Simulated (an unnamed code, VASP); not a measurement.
# Bi2Se3 (Paraguanajuatite) in two plane-wave programs, part 2 of 2

Aim: how closely do two programs agree when they are given the same cell, functional and k mesh? The cell is taken from a series of runs on this material, whose earlier steps may have relaxed, scaled, displaced or heated it; both programs get it as it stands.

VASP 6.6.1 and the unnamed code.

So far. Step 2 (VASP: single point, HF with an exact-exchange share of …): The run ends at a pressure of 4.20 GPa, with forces up to 0.88 eV/Å.

### Step 3. The unnamed code: single point, HF with an exact-exchange share of 1

Level of this step: the unnamed code beside VASP: Kohn-Sham DFT, plane waves, HF (unnamed code).

The unnamed code runs on its default PAW (the set named soft_2) files.

The same cell, functional and mesh now go to the unnamed code, which takes its cutoff from its data sets.

input.yaml reads:

```yaml
crystal:
  lattice:
    - [2.0715, 1.1959810826, 9.5453333333]
    - [-2.0715, 1.1959810826, 9.5453333333]
    - [0.0, -2.3919621653, 9.5453333333]
  atoms:
    - { symbol: Bi, position: [0.4008, 0.4008, 0.4008] }
    - { symbol: Bi, position: [0.5992, 0.5992, 0.5992] }
    - { symbol: Se, position: [0.0, 0.0, 0.0] }
    - { symbol: Se, position: [0.2117, 0.2117, 0.2117] }
    - { symbol: Se, position: [0.7883, 0.7883, 0.7883] }
kpoints:
  mp_grid: { grid: [4, 4, 4] }
  band_path:
    path:
      - [0.0, 0.0, 0.0]
      - [0.5, 0.5, 0.5]
      - [0.82286747, 0.17713253, 0.5]
      - [0.5, -0.17713253, 0.17713253]
      - [0.5, 0.0, 0.0]
      - [0.33856627, -0.33856627, 0.0]
      - [0.66143373, 0.0, 0.33856627]
      - [0.5, 0.0, 0.5]
    npoints: 1
hamiltonian:
  xc: hf
scf:
  occupations: { method: fixed }
  n_extra_bands: 5
output:
  eigenvalues: true
```

Started as:

```bash
$ dft run input.yaml --threads 3 --pin off --max-ram 92160MiB --backend cuda --events-out ev --progress --plain --runs-dir out --devices 1 --max-vram 13GiB
```

Numbers of over 12 decimals in the logs are rounded to 6 here.

Output:

```text
basis.fft_grid_basis auto: the FFT boxes are laid along the combinations [[1, 0, -1], [0, 1, -1], [0, 0, 1]] of the cell's own vectors, 4.143, 4.143 and 9.840 Å long. The dense box has 30×30×72 points. Along the cell's own vectors, as sized, it would have 72×72×72, 5.76 times as many. Of the 12 symmetry operations that the crystal satisfies within crystal.symmetry.tolerance (time reversal apart; of a slab, those that [...]
scf.n_extra_bands = 5 over 39 filled bands (N_el = 78.0): the run solves 44 bands
GPUs: using 1 of 1 available (devices: 1).
Engine: dft, x86_64-unknown-linux-gnu
Pseudopotentials: kind: paw
Pseudopotential: Bi, paw, valence charge 15, recommended cutoff 420 eV (normal), Bi.paw
Pseudopotential: Se, paw, valence charge 16, recommended cutoff 420 eV (normal), Se.paw
Functional definition: HF
  exchange = exact_x
  correlation = 0
davidson cushion auto → on  (no smearing: the cushion is to keep the highest requested band from converging to the state above it; pin scf.eigensolver.cushion to override)
device memory: the entry about to start is reckoned to put 2.1 GiB on a device that reports 32.1 GiB free (of which the cap on the GPU budget leaves the run 13.0 GiB)
GPU FFT provider: cuFFT
GPU libraries: cuBLAS 13.8.2, cuFFT 12.4.0, cuSOLVER 12.3.4
Crystal: 5 atoms, lattice volume = 141.890 Å³
Basis set: ecut = 420 eV, 2743 PW (Γ), FFT grids on a1−a3, a2−a3, a3
Bands: 44, of which v1, the nominal top of the filled ones, is band 39 counted from 1 (38 counted from 0)
Symmetry: 12 space group operations
Space group: R-3m (ITA 166), of the structure as read, at distance tolerance 5.2e-5 Å
k-points: 13 of 64
Non-local potential: Bi, projectors of the file, l = 0: 2, l = 1: 2, l = 2: 2, l = 3: 2
Non-local potential: Se, projectors of the file, l = 0: 2, l = 1: 2, l = 2: 3, l = 3: 1
PAW form: soft (Blöchl's): semilocal exchange-correlation on the pseudo side does not see the compensation charge
PAW frozen core: Bi, regenerated for the run's functional, and the local potential with it (the file was generated under x = pbe(κ = 0.804, μ = 0.219515), c = pbe(β = 0.066725))
PAW frozen core: Se, regenerated for the run's functional, and the local potential with it (the file was generated under x = pbe(κ = 0.804, μ = 0.219515), c = pbe(β = 0.066725))
PAW one-centre angular grid: Bi, 590 points (default); XC on 64 Gauss nodes
PAW one-centre angular grid: Se, 590 points (default); XC on 64 Gauss nodes
Initial density: superposition of atomic densities (neutral atoms: chi_scale 0, normalization atom), corrected by the library's trained network
Initial wavefunctions: pseudopotential atomic-orbital guess
GPU buffer pool allocated for 64800 grid points (all kernels)
GPU transforms: local potential and band sums: pruned to the plane-wave sphere, on 27×27×72
Functional: x = pbe(κ = 0.804, μ = 0.219515), c = none, warm-up for x = 0 pbe(κ = 0.804, μ = 0.219515) + 1 exact, c = none
SCF iter   1: F=—  HF=-40786.894954 eV  |F-HF|=—  |Δ(HF+E_count)|=         —  Δρ=5.57e-3  dr2=5.68e-2  ethr=1.77e-3  ⟨swp⟩=6.2  Hψ=2436  notcnv=0
preconditioner: auto → none  [insulator: Δε(μ)=0.342 eV  Ē_g=8.424 eV  n_scr=36 (ndim 8)  ℏωp=16.5 eV  f_vac=0.033]
SCF iter   2: F=—  HF=-40786.880261 eV  |F-HF|=—  |Δ(HF+E_count)|=   1.47e-2  Δρ=3.23e-3  dr2=1.11e-1  ethr=7.28e-5  ⟨swp⟩=4.2  Hψ=1869  notcnv=0
SCF iter   3: F=—  HF=-40786.895705 eV  |F-HF|=—  |Δ(HF+E_count)|=   1.54e-2  Δρ=4.63e-3  dr2=2.45e-1  ethr=7.28e-5  ⟨swp⟩=4.0  Hψ=1486  notcnv=0
iter 4 solved again at ethr=1.78e-6 eV; its pass at ethr=7.28e-5 eV (dr2=1.39e-3 eV) is discarded
SCF iter   4: F=—  HF=-40786.866837 eV  |F-HF|=—  |Δ(HF+E_count)|=   2.89e-2  Δρ=8.08e-4  dr2=1.35e-3  ethr=1.78e-6  ⟨swp⟩=3.5  Hψ=2715  notcnv=0
SCF iter   5: F=—  HF=-40786.866927 eV  |F-HF|=—  |Δ(HF+E_count)|=   9.00e-5  Δρ=2.67e-4  dr2=1.07e-4  ethr=1.73e-6  ⟨swp⟩=3.0  Hψ=1334  notcnv=0
SCF iter   6: F=-40786.867015 eV  HF=-40786.867009 eV  |F-HF|=5.84e-6  |Δ(HF+E_count)|=   8.21e-5  Δρ=7.10e-5  dr2=4.02e-6  ethr=1.37e-7  ⟨swp⟩=3.9  Hψ=1527  notcnv=0
SCF 1 stopped early in 6 iterations: F = -40786.867015 eV  dr2 = 4.02e-6
  greatest PAW one-centre occupation: 1.000 electrons in one spin orbital (limit 2), on the Se atom at site 4 (counted from 0), in its partial waves of l = 2
device memory: the entry about to start is reckoned to put 2.9 GiB on a device that reports 30.4 GiB free (of which the cap on the GPU budget leaves the run 13.0 GiB)
GPU FFT provider: cuFFT
GPU libraries: cuBLAS 13.8.2, cuFFT 12.4.0, cuSOLVER 12.3.4
Initial density: handed on by an earlier stage of this run
[...]
SCF iter   3: F=—  HF=-40808.808159 eV  |F-HF|=—  |Δ(HF+E_count)|=   1.42e-2  Δρ=3.03e-3  dr2=8.33e-2  ethr=5.15e-8  ⟨swp⟩=7.0  Hψ=2937  notcnv=0  defer=1
SCF iter   4: F=—  HF=-40808.792438 eV  |F-HF|=—  |Δ(HF+E_count)|=   1.57e-2  Δρ=1.24e-3  dr2=2.72e-1  ethr=5.15e-8  ⟨swp⟩=6.1  Hψ=2641  notcnv=0
SCF iter   5: F=—  HF=-40809.673463 eV  |F-HF|=—  |Δ(HF+E_count)|=   8.81e-1  Δρ=5.64e-3  dr2=1.24e-1  ethr=5.15e-8  ⟨swp⟩=7.0  Hψ=3461  notcnv=0
[...]
SCF 2 stopped early in 9 iterations: F = -40809.843439 eV  dr2 = 4.20e-4
hybrid outer 1: dexx = +1.852e0 eV, tail = 3.72e-2 eV
GPU FFT provider: cuFFT
GPU libraries: cuBLAS 13.8.2, cuFFT 12.4.0, cuSOLVER 12.3.4
[...]
Frozen-core exchange: fock
[...]
preconditioner: auto → none  [insulator: Δε(μ)=5.185 eV  Ē_g=13.585 eV  n_scr=36 (ndim 8)  ℏωp=14.6 eV  f_vac=0.040]
SCF iter   2: F=—  HF=-40809.836418 eV  |F-HF|=—  |Δ(HF+E_count)|=   1.77e-3  Δρ=5.03e-4  dr2=3.07e-4  ethr=4.33e-7  ⟨swp⟩=4.2  Hψ=2398  notcnv=0
iter 3 solved again at ethr=2.52e-8 eV; its pass at ethr=2.79e-7 eV (dr2=1.97e-5 eV) is discarded
SCF iter   3: F=—  HF=-40809.836548 eV  |F-HF|=—  |Δ(HF+E_count)|=   1.30e-4  Δρ=1.38e-4  dr2=2.77e-5  ethr=2.52e-8  ⟨swp⟩=2.5  Hψ=3069  notcnv=0
SCF iter   4: F=-40809.836542 eV  HF=-40809.836547 eV  |F-HF|=4.80e-6  |Δ(HF+E_count)|=   1.24e-6  Δρ=4.14e-5  dr2=7.12e-6  ethr=2.52e-8  ⟨swp⟩=4.5  Hψ=1734  notcnv=0
SCF 3 stopped early in 4 iterations: F = -40809.836542 eV  dr2 = 7.12e-6
hybrid outer 2: dexx = +1.742e-3 eV, tail = 2.24e-4 eV, Δε = 4.28e-2 eV (about 6.63e-3 eV left of the loop's levels)
GPU FFT provider: cuFFT
GPU libraries: cuBLAS 13.8.2, cuFFT 12.4.0, cuSOLVER 12.3.4
GPU buffer pool allocated for 64800 grid points (all kernels)
GPU transforms: local potential and band sums: pruned to the plane-wave sphere, on 27×27×72
Exchange kernel: α = 1.0000, full range, Wigner–Seitz truncation, v(0) = 13714.3029 eV·Å³, q-mesh 4×4×4, nearest image of the exchange supercell L = 16.57 Å, pair-density grid 24×24×64, without the augmentation charges, whose exchange is taken in its separable form by FFT convolution over the k-point mesh (the finest that the files' search goes to), smooth part of the exact exchange by density-matrix convolution in up to 4.43 GiB of GPU memory as planned if the GPU has room (build and FFT work areas not counted)
Frozen-core exchange: fock
SCF iter   1: F=—  HF=-40809.836491 eV  |F-HF|=—  |Δ(HF+E_count)|=         —  Δρ=7.05e-5  dr2=9.57e-6  ethr=1.43e-6  ⟨swp⟩=2.8  Hψ=1275  notcnv=0
preconditioner: auto → none  [insulator: Δε(μ)=5.184 eV  Ē_g=13.586 eV  n_scr=36 (ndim 8)  ℏωp=14.6 eV  f_vac=0.040]
SCF iter   2: F=—  HF=-40809.836503 eV  |F-HF|=—  |Δ(HF+E_count)|=   1.11e-5  Δρ=4.83e-5  dr2=3.06e-6  ethr=7.89e-9  ⟨swp⟩=4.7  Hψ=2147  notcnv=0
SCF iter   3: F=-40809.836504 eV  HF=-40809.836505 eV  |F-HF|=4.34e-7  |Δ(HF+E_count)|=   2.03e-6  Δρ=1.63e-5  dr2=5.82e-7  ethr=2.36e-9  ⟨swp⟩=4.8  Hψ=1734  notcnv=0
SCF 4 stopped early in 3 iterations: F = -40809.836504 eV  dr2 = 5.82e-7
hybrid outer 3: dexx = +2.041e-5 eV, tail = 2.36e-6 eV, Δε = 6.02e-3 eV (about 1.26e-3 eV left of the loop's levels)
GPU FFT provider: cuFFT
GPU libraries: cuBLAS 13.8.2, cuFFT 12.4.0, cuSOLVER 12.3.4
GPU buffer pool allocated for 64800 grid points (all kernels)
GPU transforms: local potential and band sums: pruned to the plane-wave sphere, on 27×27×72
Exchange kernel: α = 1.0000, full range, Wigner–Seitz truncation, v(0) = 13714.3029 eV·Å³, q-mesh 4×4×4, nearest image of the exchange supercell L = 16.57 Å, pair-density grid 24×24×64, without the augmentation charges, whose exchange is taken in its separable form by FFT convolution over the k-point mesh (the finest that the files' search goes to), smooth part of the exact exchange by density-matrix convolution in up to 4.43 GiB of GPU memory as planned if the GPU has room (build and FFT work areas not counted)
Frozen-core exchange: fock
SCF iter   1: F=—  HF=-40809.836504 eV  |F-HF|=—  |Δ(HF+E_count)|=         —  Δρ=1.09e-5  dr2=9.19e-7  ethr=1.52e-8  ⟨swp⟩=3.9  Hψ=1324  notcnv=0
preconditioner: auto → none  [insulator: Δε(μ)=5.187 eV  Ē_g=13.587 eV  n_scr=36 (ndim 8)  ℏωp=14.6 eV  f_vac=0.040]
iter 2 solved again at ethr=4.72e-11 eV; its pass at ethr=8.29e-10 eV (dr2=3.68e-8 eV) is discarded
SCF iter   2: F=-40809.836504 eV  HF=-40809.836504 eV  |F-HF|=3.75e-8  |Δ(HF+E_count)|=   1.55e-8  Δρ=6.33e-6  dr2=8.23e-8  ethr=4.72e-11  ⟨swp⟩=4.0  Hψ=3088  notcnv=0
SCF 5 converged in 2 iterations: F = -40809.836504 eV  dr2 = 8.23e-8
hybrid outer 4: dexx = +3.075e-7 eV, tail = 1.93e-7 eV, Δε = 4.59e-4 eV (about 2.41e-4 eV left of the loop's levels)
the search or the solves at the SCF's close seem to have found levels that the self-consistency loop had missed (the run counts 2). By its estimate they hold under 1e-12 electrons; where the run keeps them, the occupations were computed again with them
device memory: the entry about to start is reckoned to put 0.8 GiB on a device that reports 24.7 GiB free (of which the cap on the GPU budget leaves the run 13.0 GiB)
NSCF: frozen V_eff on 8 k-points
hybrid SCF converged: 4 outer / 18 inner (+6 warm-up), last move |dexx| = 3.07e-7 eV, tail = 1.93e-7 eV
Stability not checked: this state was not tested for a lower state beside it, because the functional holds exact exchange (a hybrid, or Hartree-Fock), whose exchange loop this test does not read (fock_operator; see scf.lower_state_search)
Free energy (F): -40809.836505 eV
Frozen-core exchange: fock
Harris-Foulkes:  -40809.836505 eV  (|F-HF|=3.75e-8)
Internal energy: -40809.836505 eV  (E = F + TS)
E sigma→0 (E₀):  -40809.836505 eV
Fermi energy:    7.801138 eV
--- Per-component energies (eV) ---
  E_band       = -2140.571927
  E_kinetic    = 942.180321
  E_local      = -10325.358184  (includes V_loc(G=0)·N_el)
  E_nonlocal   = -684.673917
  E_hartree    = 4615.674956
  E_xc         = 0.000000
  E_vxc        = 0.000000  (∫ρ·V_xc dr)
  E_exx        = -1231.792339  (= α·E_x^exact, valence–valence)
  E_paw        = -26041.688576  (= ΣΔE_a)
  E_vpaw       = 1159.512732  (= ΣTr[D̂ρ^β])
  E_aug_tail   = -0.002797  (compensation charges beyond the density's cutoff)
  E_ewald      = -8074.376580
  E_core_change = -9.799388  (= ΣΔE_core)
  E_smearing   = -0.000000  (= −TS)
  E_closure    = -0.000000  (closes the sum)
  Σ components = -40809.836505   (vs F -40809.836505, Δ=-7.28e-12)
--- Band table (eV; the first three rows and the last of 13) ---
  k-point 0: bands = [... 35 lower, 4.7650, 5.4947, 5.4947, 7.8011, 12.9884, 13.9826, 13.9826, 15.1116, ... 1 higher]
  k-point 1: bands = [... 35 lower, 5.3800, 5.4548, 5.8015, 7.0144, 14.0133, 14.9308, 15.0454, 15.9444, ... 1 higher]
  k-point 2: bands = [... 35 lower, 3.3339, 4.3870, 5.4505, 6.9404, 13.6035, 14.6757, 16.1659, 16.4265, ... 1 higher]
  k-point 12: bands = [... 35 lower, 5.2686, 5.2686, 6.3843, 7.1608, 13.3071, 14.3793, 14.3793, 14.9126, ... 1 higher]
```

It took 44 s on 1 × NVIDIA H100 80GB HBM3 (shared by up to 6 runs) with 3 threads of AMD EPYC 7R13 (Zen 3), shared host; peak memory 1.8 GiB.

### Step 4. Comparison

Known differences besides the potentials themselves: exact exchange at q = 0 is treated differently, which shows on coarse meshes; VASP keeps PBE cores, the unnamed code makes them for the functional; fixed occupations in the unnamed code, narrow Gaussian smearing in VASP; the data sets hold 78 valence electrons in the unnamed code (on its default PAW (the set named soft_2) files) and 48 in VASP; the cutoff is 420 eV in the unnamed code and 400 eV in VASP; VASP takes a coarser grid for exact exchange (PRECFOCK = Fast). Total energies have different zeros and are not compared.

The two programs side by side:

```csv
quantity,unnamed code,VASP,difference
gap on the k mesh (eV),5.187,5.392,-0.205
```

A gap on the mesh is an upper bound, since the band edges may lie between its points; neither run holds spin-orbit coupling, which can move the band edges of a compound of Bi.

### Step 5. Results

```
difference in gap on the k mesh (single point, HF with an exact-exchange share of 1) : -0.20 eV
```

The difference in gap on the k mesh is -0.20 eV (single point, HF with an exact-exchange share of 1), beyond the 0.08 eV picked in this series as the mark of a large difference. The data sets hold unlike numbers of valence electrons (78 in the unnamed code and 48 in VASP), so part of the differences may come from the potentials. What causes the difference of the single point, HF with an exact-exchange share of 1 pair stays open here. Such differences can come from data sets, numerical settings and the points named under the comparisons, not from the functional's error against experiment.

[Lines on the potential files, build, host, timing and source positions are cut from VASP's logs without a mark.]

[Logs are printed without paths, hosts, clocks, repeated set-up lines and the standing remarks that a program may print on its own settings, such as how far it seeks lower states.]

[Hosts, paths, dates, database ids (printed as entryN), source tags and the programs' standing remarks are cut or masked in the printed files.]

[VASP runs that did not converge can be left out without a line of their own.]
